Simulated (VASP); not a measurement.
**RbBH4: single point with LDA**

The system is RbBH4.

```
Rb B H
1.0
     2.92133   -3.05424    0.00000
     2.92133    3.05424    0.00000
     0.00000    0.00000    3.90980
Rb B H
1 1 4
Direct
  0.00000 0.00000 0.00000
  0.50000 0.50000 0.50000
  0.73734 0.50331 0.67968
  0.26266 0.49669 0.67968
  0.49669 0.26266 0.32032
  0.50331 0.73734 0.32032
```

- Program: VASP 6.6.1
- Task: single point
- Functional: LDA
- Potentials or basis: VASP PAW LDA potentials, release 64 (Rb_sv, B, H)
- Cutoff: 520 eV
- k mesh: 5 × 5 × 5
- Occupations: gaussian, width 0.01 eV
- Spin: no spin polarisation
- Dipole correction: no
- Further INCAR settings: ALGO = Normal; EDIFF = 1e-06; NBANDS = 17

| Quantity | Value |
| --- | --- |
| Pressure | 0.3 GPa |
| Largest force | 0.015 eV/Å |
| Band gap on the k mesh | 5.10 eV, indirect (least direct gap 5.49 eV) |

Forces on the atoms (eV/Å):
```
Rb   0.000  0.000  0.000
B    0.000  0.000  0.000
H    0.008 -0.009  0.008
H   -0.008  0.009  0.008
H   -0.008 -0.009 -0.008
H    0.008  0.009 -0.008
```

Stress tensor (GPa, compression positive):
```
 0.53  0.00  0.00
 0.00 -0.53  0.00
 0.00  0.00  0.78
```

Levels at points of the mesh, in eV from the valence-band top:
```csv
k point,band 4,band 5,band 6,band 7,band 8,band 9,band 10,band 11,band 12,band 13
"(0.00, 0.00, 0.00)",-8.62,-6.75,-0.75,-0.50,-0.37,5.22,5.55,6.03,9.70,9.74
```

Run time: 9.8 s on 1 thread of Intel(R) Xeon(R) 6975P-C (Granite Rapids) (shared host), peak memory 0.17 GiB.

Caveat: an odd mesh through Γ misses points on the zone boundary, where band edges often lie.
